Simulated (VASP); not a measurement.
# Lattice of MnAs across functionals and dispersion corrections, part 2 of 3

How close do the usual functionals, with and without dispersion, come to the cell of MnAs? LASPH is on for some levels and off for others; the table marks which. The start is a cell from a database of measured crystal structures.

VASP 6.6.1, plane waves and PAW; the level of theory is named at each step.

Still holding for the runs below: The magnetic state follows from one typed start and may not be the lowest. The k-mesh is coarse for a metal.

So far. Step 2 (Relaxation with PBE): It ends with forces that vanish by symmetry and a pressure of -0.03 GPa. The volume lies -6.0 % from that of the database's start, which holds the thermal and zero-point expansion of its experiment. The conventional cell has a = 3.659 and c = 5.499 Å. Against its usual tendency, PBE gives a cell smaller than the listed one. The largest moment is 2.90 μB.

The database entry behind the starting cell differs from later determinations by our own check (0.1 to 0.3 % short, probably kX units), so it need not match the best structure at ambient conditions.

### 3. Relaxation with LDA

This step: LDA, spin-polarised from a ferromagnetic start; plane waves and PAW (As, Mn_pv) (VASP 6.6.1).

LDA, the lowest rung, knows the local density alone.

The input, INCAR:

```
SYSTEM = MnAs
PREC = Accurate
ENCUT = 520
EDIFF = 1E-06
NELM = 100
ISMEAR = -1
SIGMA = 0.05
LREAL = .FALSE.
ALGO = Normal
GGA = CA
NBANDS = 26
ISPIN = 2
MAGMOM = 0 0 4 4
LMAXMIX = 4
LORBIT = 11
LWAVE = .FALSE.
LCHARG = .FALSE.
KPAR = 2
IBRION = 2
NSW = 60
ISIF = 3
EDIFFG = -0.01
```

The input, POSCAR:

```
MnAs
1.0
    3.7100000000      0.0000000000      0.0000000000
   -1.8550000000      3.2129542480      0.0000000000
    0.0000000000      0.0000000000      5.6910000000
As Mn
2 2
Direct
    0.6666666667      0.3333333333      0.7500000000
    0.3333333333      0.6666666667      0.2500000000
    0.0000000000      0.0000000000      0.5000000000
    0.0000000000      0.0000000000      0.0000000000
```

The input, KPOINTS:

```
Automatic mesh
0
Gamma
8 8 5
0 0 0
```

Potentials, in the order of the species: As and Mn_pv (PBE family, release 64).

Started as:

```
> mpirun -np 2 vasp_std
```

Output:

```text
[banner, memory and clock lines left out]
running    2 mpi-ranks, on    1 nodes
 distrk:  each k-point on    1 cores,    2 groups
 distr:  one band on    1 cores,    1 groups

 POSCAR found type information on POSCAR AsMn
 POSCAR found :  2 types and       4 ions
|                                                                             |
|               ----> ADVICE to this user running VASP <----                  |
|                                                                             |
|     You enforced a specific xc type in the INCAR file but a different       |
|     [... a line on the potential file left out ...]
|     I HOPE YOU KNOW WHAT YOU ARE DOING!                                     |
|                                                                             |

 LDA part: xc-table for (Slater(with rela. corr.)+CA(PZ))
 , standard interpolation
 POSCAR, INCAR and KPOINTS ok, starting setup
 FFT: planning ... GRIDC
 FFT: planning ... GRID_SOFT
 FFT: planning ... GRID
 WAVECAR not read
 entering main loop
       N       E                     dE             d eps       ncg     rms          rms(c)
DAV:   1     0.342987898032E+03    0.34299E+03   -0.19896E+04  3240   0.150E+03
DAV:   2    -0.128879664066E+02   -0.35588E+03   -0.34261E+03  3154   0.418E+02
DAV:   3    -0.336053649330E+02   -0.20717E+02   -0.20108E+02  3614   0.107E+02
DAV:   4    -0.341017079484E+02   -0.49634E+00   -0.49240E+00  3502   0.155E+01
DAV:   5    -0.341082117494E+02   -0.65038E-02   -0.65018E-02  3548   0.207E+00    0.192E+01
DAV:   6    -0.353388497594E+02   -0.12306E+01   -0.40435E+01  3294   0.645E+01    0.230E+01
DAV:   7    -0.309917598585E+02    0.43471E+01   -0.18854E+01  3236   0.474E+01    0.533E+00
DAV:   8    -0.310465024367E+02   -0.54743E-01   -0.12586E+00  3296   0.620E+00    0.236E+00
DAV:   9    -0.310269119006E+02    0.19591E-01   -0.10670E-01  3374   0.284E+00    0.108E+00
DAV:  10    -0.310260027962E+02    0.90910E-03   -0.11983E-02  3364   0.760E-01    0.487E-01
DAV:  11    -0.310260339611E+02   -0.31165E-04   -0.15598E-03  3374   0.380E-01    0.173E-01
DAV:  12    -0.310261168755E+02   -0.82914E-04   -0.44110E-04  3510   0.191E-01    0.559E-02
DAV:  13    -0.310261138761E+02    0.29994E-05   -0.37444E-05  3398   0.375E-02    0.185E-02
DAV:  14    -0.310261145394E+02   -0.66329E-06   -0.43039E-06  2996   0.117E-02
   1 F= -.31026115E+02 E0= -.31012603E+02  d E =-.310261E+02  mag=     5.6299
 curvature:   0.00 expect dE= 0.000E+00 dE for cont linesearch  0.000E+00
 trial: gam= 0.00000 g(F)=  0.481E-49 g(S)=  0.147E+01 ort = 0.000E+00 (trialstep = 0.100E+01)
 search vector abs. value=  0.147E+01
 bond charge predicted
       N       E                     dE             d eps       ncg     rms          rms(c)
DAV:   1    -0.707987845743E+02   -0.39773E+02   -0.50626E+02  3276   0.243E+02    0.653E+01
DAV:   2    -0.563516547336E+02    0.14447E+02   -0.36211E+02  3176   0.197E+02    0.454E+01
DAV:   3    -0.354856385344E+02    0.20866E+02   -0.23990E+02  3234   0.133E+02    0.212E+01
DAV:   4    -0.323796205109E+02    0.31060E+01   -0.13623E+01  3340   0.281E+01    0.128E+01
DAV:   5    -0.318828689503E+02    0.49675E+00   -0.55959E-01  3588   0.656E+00    0.936E+00
DAV:   6    -0.315842732401E+02    0.29860E+00   -0.51695E-01  3390   0.719E+00    0.289E+00
DAV:   7    -0.316128221682E+02   -0.28549E-01   -0.88387E-02  3406   0.249E+00    0.241E+00
DAV:   8    -0.316186685367E+02   -0.58464E-02   -0.31447E-03  3234   0.436E-01    0.234E+00
DAV:   9    -0.316694116527E+02   -0.50743E-01   -0.27268E-02  3402   0.159E+00    0.194E+00
DAV:  10    -0.317185056741E+02   -0.49094E-01   -0.82173E-02  3374   0.273E+00    0.546E-01
DAV:  11    -0.317182456642E+02    0.26001E-03   -0.79536E-03  3294   0.622E-01    0.306E-01
DAV:  12    -0.317175770382E+02    0.66863E-03   -0.30752E-03  3306   0.576E-01    0.339E-01
DAV:  13    -0.317181546666E+02   -0.57763E-03   -0.60230E-04  3354   0.252E-01    0.130E-01
DAV:  14    -0.317182324787E+02   -0.77812E-04   -0.10513E-04  3486   0.929E-02    0.306E-02
DAV:  15    -0.317182340105E+02   -0.15318E-05   -0.64863E-06  2988   0.187E-02    0.197E-02
DAV:  16    -0.317182352274E+02   -0.12169E-05   -0.30117E-06  2666   0.173E-02    0.723E-03
DAV:  17    -0.317182346474E+02    0.57999E-06   -0.12260E-06  1798   0.767E-03
   2 F= -.31718235E+02 E0= -.31702684E+02  d E =-.692120E+00  mag=     3.1768
[...]
3 F= -.31752084E+02 E0= -.31734385E+02  d E =-.725969E+00  mag=     3.5920
[...]
4 F= -.31752025E+02 E0= -.31734290E+02  d E =-.725911E+00  mag=     3.5219
[...]
5 F= -.31752833E+02 E0= -.31735072E+02  d E =-.807510E-03  mag=     3.5922
[...]
6 F= -.31753082E+02 E0= -.31735458E+02  d E =-.105649E-02  mag=     3.6531
 curvature:  -0.98 expect dE=-0.658E-03 dE for cont linesearch -0.104E-07
 trial: gam= 0.61801 g(F)=  0.105E-47 g(S)=  0.674E-03 ort =-0.342E-05 (trialstep = 0.115E+01)
 search vector abs. value=  0.109E-02
 bond charge predicted
       N       E                     dE             d eps       ncg     rms          rms(c)
DAV:   1    -0.317607199349E+02   -0.76377E-02   -0.17340E-01  3240   0.347E+00    0.728E-01
DAV:   2    -0.317565339125E+02    0.41860E-02   -0.27673E-02  3308   0.196E+00    0.485E-01
DAV:   3    -0.317539934302E+02    0.25405E-02   -0.96862E-03  3278   0.118E+00    0.238E-01
DAV:   4    -0.317534147667E+02    0.57866E-03   -0.15733E-03  3276   0.356E-01    0.688E-02
DAV:   5    -0.317534057622E+02    0.90045E-05   -0.69988E-05  3416   0.746E-02    0.403E-02
DAV:   6    -0.317534008508E+02    0.49114E-05   -0.21568E-05  3462   0.465E-02    0.165E-02
DAV:   7    -0.317534006892E+02    0.16163E-06   -0.50171E-06  3142   0.159E-02
   7 F= -.31753401E+02 E0= -.31735511E+02  d E =-.319076E-03  mag=     3.6275
 trial-energy change:   -0.000319  1 .order   -0.000364   -0.000773    0.000046
 step:   1.0590(harm=  1.0868)  dis= 0.00000  next Energy=   -31.753403 (dE=-0.321E-03)
 reached required accuracy - stopping structural energy minimisation
```

Wall time 1.7 min (2 MPI ranks of Intel Xeon 6975P-C (Granite Rapids), shared host); peak memory 0.43 GiB; 3.4 min of CPU time.

OUTCAR, selected parts (step 3):

```text
 Found     30 irreducible k-points:

   NELECT =      36.0000    total number of electrons

 E-fermi :   8.5511

 spin component 1
 k-point     1 :       0.0000    0.0000    0.0000
  band No.  band energies     occupation
    ...
     14       6.0832      1.00000
     15       6.5080      1.00000
     16       6.5080      1.00000
     17       7.7595      1.00000
     18       7.7595      1.00000
     19       9.5293      0.00000
     20       9.5293      0.00000
     21       9.6048      0.00000
     22      10.8727      0.00000
     23      12.8686      0.00000
    ...

 k-point     2 :       0.1250    0.0000    0.0000
  band No.  band energies     occupation
    ...
     14       5.9357      1.00000
     15       6.1964      1.00000
     16       6.6105      1.00000
     17       7.6735      1.00000
     18       7.7522      1.00000
     19       8.6999      0.04857
     20       9.3053      0.00000
     21       9.5336      0.00000
     22      11.2594      0.00000
     23      11.5130      0.00000
    ...

 k-point     3 :       0.2500    0.0000    0.0000
  band No.  band energies     occupation
    ...
     15       5.7478      1.00000
     16       6.8748      1.00000
     17       7.5361      1.00000
     18       7.7371      1.00000
     19       7.8132      1.00000
     20       8.5739      0.38772
     21       9.2414      0.00000
     22      10.3596      0.00000
     23      11.6706      0.00000
     24      12.8305      0.00000
    ...

 k-point     4 :       0.3750    0.0000    0.0000
  band No.  band energies     occupation
    ...
     17       7.4117      1.00000
     18       7.4242      1.00000
     19       7.6507      1.00000
     20       7.7311      1.00000
     21       8.5280      0.61374
     22       9.6656      0.00000
     23      11.3505      0.00000
     24      13.1340      0.00000
     25      14.2324      0.00000
     26      15.1490      0.00000

  Total       -0.0265000     -0.0265000     -0.0017218      0.0000000      0.0000000      0.0000000
  in kB       -0.7637634     -0.7637634     -0.0496255      0.0000000      0.0000000      0.0000000
  external PRESSURE =      -0.5257174 kB  Pullay stress =       0.0000000 kB

  energy-cutoff  :      520.00
  volume of cell :       55.59
      direct lattice vectors                 reciprocal lattice vectors
     3.499268437 -0.000000000  0.000000000     0.285774018  0.164991706 -0.000000000
    -1.749634218  3.030455361 -0.000000000     0.000000000  0.329983412 -0.000000000
     0.000000000  0.000000000  5.242177868    -0.000000000  0.000000000  0.190760410

 POSITION                                       TOTAL-FORCE (eV/Angst)
 -----------------------------------------------------------------------------------
      1.74963      1.01015      3.93163         0.000000     -0.000000      0.000000
     -0.00000      2.02030      1.31054        -0.000000      0.000000      0.000000
      0.00000      0.00000      2.62109        -0.000000     -0.000000      0.000000
      0.00000      0.00000      0.00000        -0.000000      0.000000      0.000000
 -----------------------------------------------------------------------------------
    total drift:                               -0.000000      0.000000     -0.000000

  FREE ENERGIE OF THE ION-ELECTRON SYSTEM (eV)
  ---------------------------------------------------
  free  energy   TOTEN  =       -31.7534006892 eV

  energy  without entropy=      -31.7176204758  energy(sigma->0) =      -31.73551058

 total charge
# of ion       s       p       d       tot
------------------------------------------
    1        1.214   1.586   0.095   2.896
    2        1.214   1.586   0.095   2.896
    3        0.327   6.333   5.316  11.977
    4        0.327   6.333   5.316  11.977
--------------------------------------------------
tot          3.083  15.839  10.823  29.745

 magnetization (x)
# of ion       s       p       d       tot
------------------------------------------
    1       -0.006  -0.062   0.005  -0.062
    2       -0.006  -0.062   0.005  -0.062
    3        0.020   0.014   1.803   1.837
    4        0.020   0.014   1.803   1.837
--------------------------------------------------
tot          0.028  -0.095   3.617   3.550

[... 9 parts as in an earlier step ...]

[... 9 further parts left out ...]
```

The PAW data sets were made with PBE, though LDA sets exist; this is a small mismatch. After so large a change of volume the plane waves of the start cell no longer fit, so the final stress carries a basis-set error.

Relaxation path:

```csv
step,energy less that of the first step (eV),largest force (eV/Å),pressure (GPa),volume (Å³)
1,0.0000,0.0000,-15.00,67.84
2,-0.6921,0.0000,5.86,53.40
3,-0.7260,0.0000,-0.14,55.54
4,-0.7259,0.0000,0.30,55.31
5,-0.7267,0.0000,-0.01,55.51
6,-0.7270,0.0000,-0.32,55.70
7,-0.7273,0.0000,-0.05,55.59
```

```csv
"conventional cell, symmetrised",before,after,change
a (Å),3.710,3.499,-5.7 %
b (Å),3.710,3.499,-5.7 %
c (Å),5.691,5.242,-7.9 %
volume (Å³/atom),16.96,13.90,-18.1 %
```

Final coordinates:

```xyz
4
Lattice="3.4993 0.0000 0.0000 -1.7496 3.0305 0.0000 0.0000 0.0000 5.2422" Properties=species:S:1:pos:R:3 pbc="T T T"
As    1.7496    1.0102    3.9316
As    0.0000    2.0203    1.3105
Mn    0.0000    0.0000    2.6211
Mn    0.0000    0.0000    0.0000
```

This step gave:

| Property | Result |
| --- | --- |
| free energy (TOTEN) | -31.75 eV |
| energy at zero smearing | -31.74 eV |
| Fermi energy | 8.551 eV |
| pressure | -0.05257 GPa |
| moment of the cell, from the last line of the log | 3.627 μB |
| SCF cycles over all ionic steps | 69 |

Spin moment in the PAW sphere by atom:

```csv
atom,spin moment in the PAW sphere (μB)
As1,-0.06
As2,-0.06
Mn3,1.84
Mn4,1.84
```

It ends at 13.90 Å³/atom, -18.1 % from the start, with -0.05 GPa left. The conventional cell has a = 3.499 and c = 5.242 Å. The largest moment is 1.84 μB. That is far more than a functional's usual error.

### 4. Relaxation with r2SCAN

This step: r2SCAN, spin-polarised from a ferromagnetic start; plane waves and PAW (As, Mn_pv) (VASP 6.6.1).

r2SCAN adds the kinetic-energy density, costs more than a GGA and is run with LASPH.

INCAR, as its differences from that of step 3:

```diff
@@ -9,3 +9,4 @@
 ALGO = Normal
-GGA = CA
+METAGGA = R2SCAN
+LASPH = .TRUE.
 NBANDS = 26
```

POSCAR is that of step 3.

KPOINTS is that of step 3.

Started as:

```
> mpirun -np 2 vasp_std
```

Output:

```text
[banner, memory and clock lines left out]
running    2 mpi-ranks, on    1 nodes
[...]
[... a notice as in an earlier step ...]

 LDA part: xc-table for (None), standard interpolation
 POSCAR, INCAR and KPOINTS ok, starting setup
[...]
entering main loop
       N       E                     dE             d eps       ncg     rms          rms(c)
DAV:   1     0.320860082029E+03    0.32086E+03   -0.20573E+04  3280   0.155E+03
DAV:   2    -0.473128154553E+02   -0.36817E+03   -0.35465E+03  3148   0.432E+02
DAV:   3    -0.685822504059E+02   -0.21269E+02   -0.20744E+02  3618   0.110E+02
DAV:   4    -0.690791160288E+02   -0.49687E+00   -0.49418E+00  3458   0.158E+01
[...]
DAV:  14    -0.608701944591E+02   -0.44605E-04   -0.58247E-05  3246   0.711E-02    0.243E-02
DAV:  15    -0.608702329821E+02   -0.38523E-04   -0.80937E-06  3486   0.236E-02    0.743E-03
DAV:  16    -0.608702324097E+02    0.57243E-06   -0.23558E-06  2630   0.114E-02
   1 F= -.60870232E+02 E0= -.60864763E+02  d E =-.608702E+02  mag=     7.2271
[... from here on, the cycles between the ionic steps are left out ...]
   2 F= -.60881007E+02 E0= -.60874510E+02  d E =-.107749E-01  mag=     7.3688
   3 F= -.60881091E+02 E0= -.60874602E+02  d E =-.108590E-01  mag=     7.3563
   4 F= -.60881096E+02 E0= -.60874612E+02  d E =-.108639E-01  mag=     7.3531
   5 F= -.60881268E+02 E0= -.60874871E+02  d E =-.171655E-03  mag=     7.3469
   6 F= -.60881359E+02 E0= -.60875094E+02  d E =-.263003E-03  mag=     7.3385
[...]
reached required accuracy - stopping structural energy minimisation
```

It took 6.3 min on 2 MPI ranks; peak memory 0.51 GiB.

OUTCAR, selected parts (step 4):

```text
  Total       -0.0029894     -0.0029894      0.0001124      0.0000000     -0.0000000     -0.0000000
  in kB       -0.0687785     -0.0687785      0.0025853      0.0000000     -0.0000000     -0.0000000
  external PRESSURE =      -0.0449906 kB  Pullay stress =       0.0000000 kB

 POSITION                                       TOTAL-FORCE (eV/Angst)
 -----------------------------------------------------------------------------------
      1.87669      1.08351      4.28078         0.000000     -0.000000      0.000000
     -0.00000      2.16702      1.42693        -0.000000      0.000000      0.000000
      3.75339     -0.00000      2.85386         0.000000     -0.000000      0.000000
      0.00000     -0.00000      0.00000         0.000000     -0.000000      0.000000
 -----------------------------------------------------------------------------------
    total drift:                               -0.000000      0.000000     -0.000000

  FREE ENERGIE OF THE ION-ELECTRON SYSTEM (eV)
  ---------------------------------------------------
  free  energy   TOTEN  =       -60.8813593627 eV

  energy  without entropy=      -60.8688282980  energy(sigma->0) =      -60.87509383

 magnetization (x)
# of ion       s       p       d       tot
------------------------------------------
    1        0.020  -0.199   0.009  -0.170
    2        0.020  -0.199   0.009  -0.170
    3        0.043   0.034   3.702   3.780
    4        0.043   0.034   3.702   3.780
--------------------------------------------------
tot          0.127  -0.330   7.422   7.219

[... 2 parts as in an earlier step ...]

[... 2 further parts left out ...]
[key lines of the parts left out:]
E-fermi :   6.6507
```

The PAW data sets were made with PBE, which is usual practice but a small mismatch for other functionals.

Step by step:

```csv
step,energy less that of the first step (eV),largest force (eV/Å),pressure (GPa),volume (Å³)
1,0.0000,0.0000,1.94,67.84
2,-0.0108,0.0000,-0.14,69.87
3,-0.0109,0.0000,-0.04,69.73
4,-0.0109,0.0000,-0.01,69.69
5,-0.0110,0.0000,0.00,69.67
6,-0.0111,0.0000,0.00,69.64
```

```csv
"conventional cell, symmetrised",before,after,change
a (Å),3.710,3.753,+1.2 %
b (Å),3.710,3.753,+1.2 %
c (Å),5.691,5.708,+0.3 %
volume (Å³/atom),16.96,17.41,+2.7 %
```

The relaxed structure:

```cif
data_structure
_symmetry_space_group_name_H-M 'P 1'
_symmetry_Int_Tables_number 1
_cell_length_a 3.7534
_cell_length_b 3.7534
_cell_length_c 5.7077
_cell_angle_alpha 90.000
_cell_angle_beta 90.000
_cell_angle_gamma 120.000
_cell_volume 69.64
loop_
_atom_site_label
_atom_site_type_symbol
_atom_site_fract_x
_atom_site_fract_y
_atom_site_fract_z
_atom_site_occupancy
As1 As 0.66667 0.33333 0.75000 1
As2 As 0.33333 0.66667 0.25000 1
Mn3 Mn 0.00000 0.00000 0.50000 1
Mn4 Mn 0.00000 0.00000 0.00000 1
```

It ends at 17.41 Å³/atom, +2.7 % from the start, with 0.00 GPa left. The conventional cell has a = 3.753 and c = 5.708 Å. The largest moment is 3.78 μB.

(Continued in part 3 of 3.)

[Lines on the potential files, build, host, timing and source positions are cut from VASP's logs without a mark.]

[Logs are printed without paths, hosts, clocks, repeated set-up lines and the standing remarks that a program may print on its own settings, such as how far it seeks lower states.]

[Hosts, paths, dates, database ids (printed as entryN), source tags and the programs' standing remarks are cut or masked in the printed files.]

[A measured line is paired with the nearest computed mode of its activity, which favours agreement.]

[In band tables of VASP the shares of atoms and orbitals are scaled to a sum of 1 inside the atoms' spheres.]
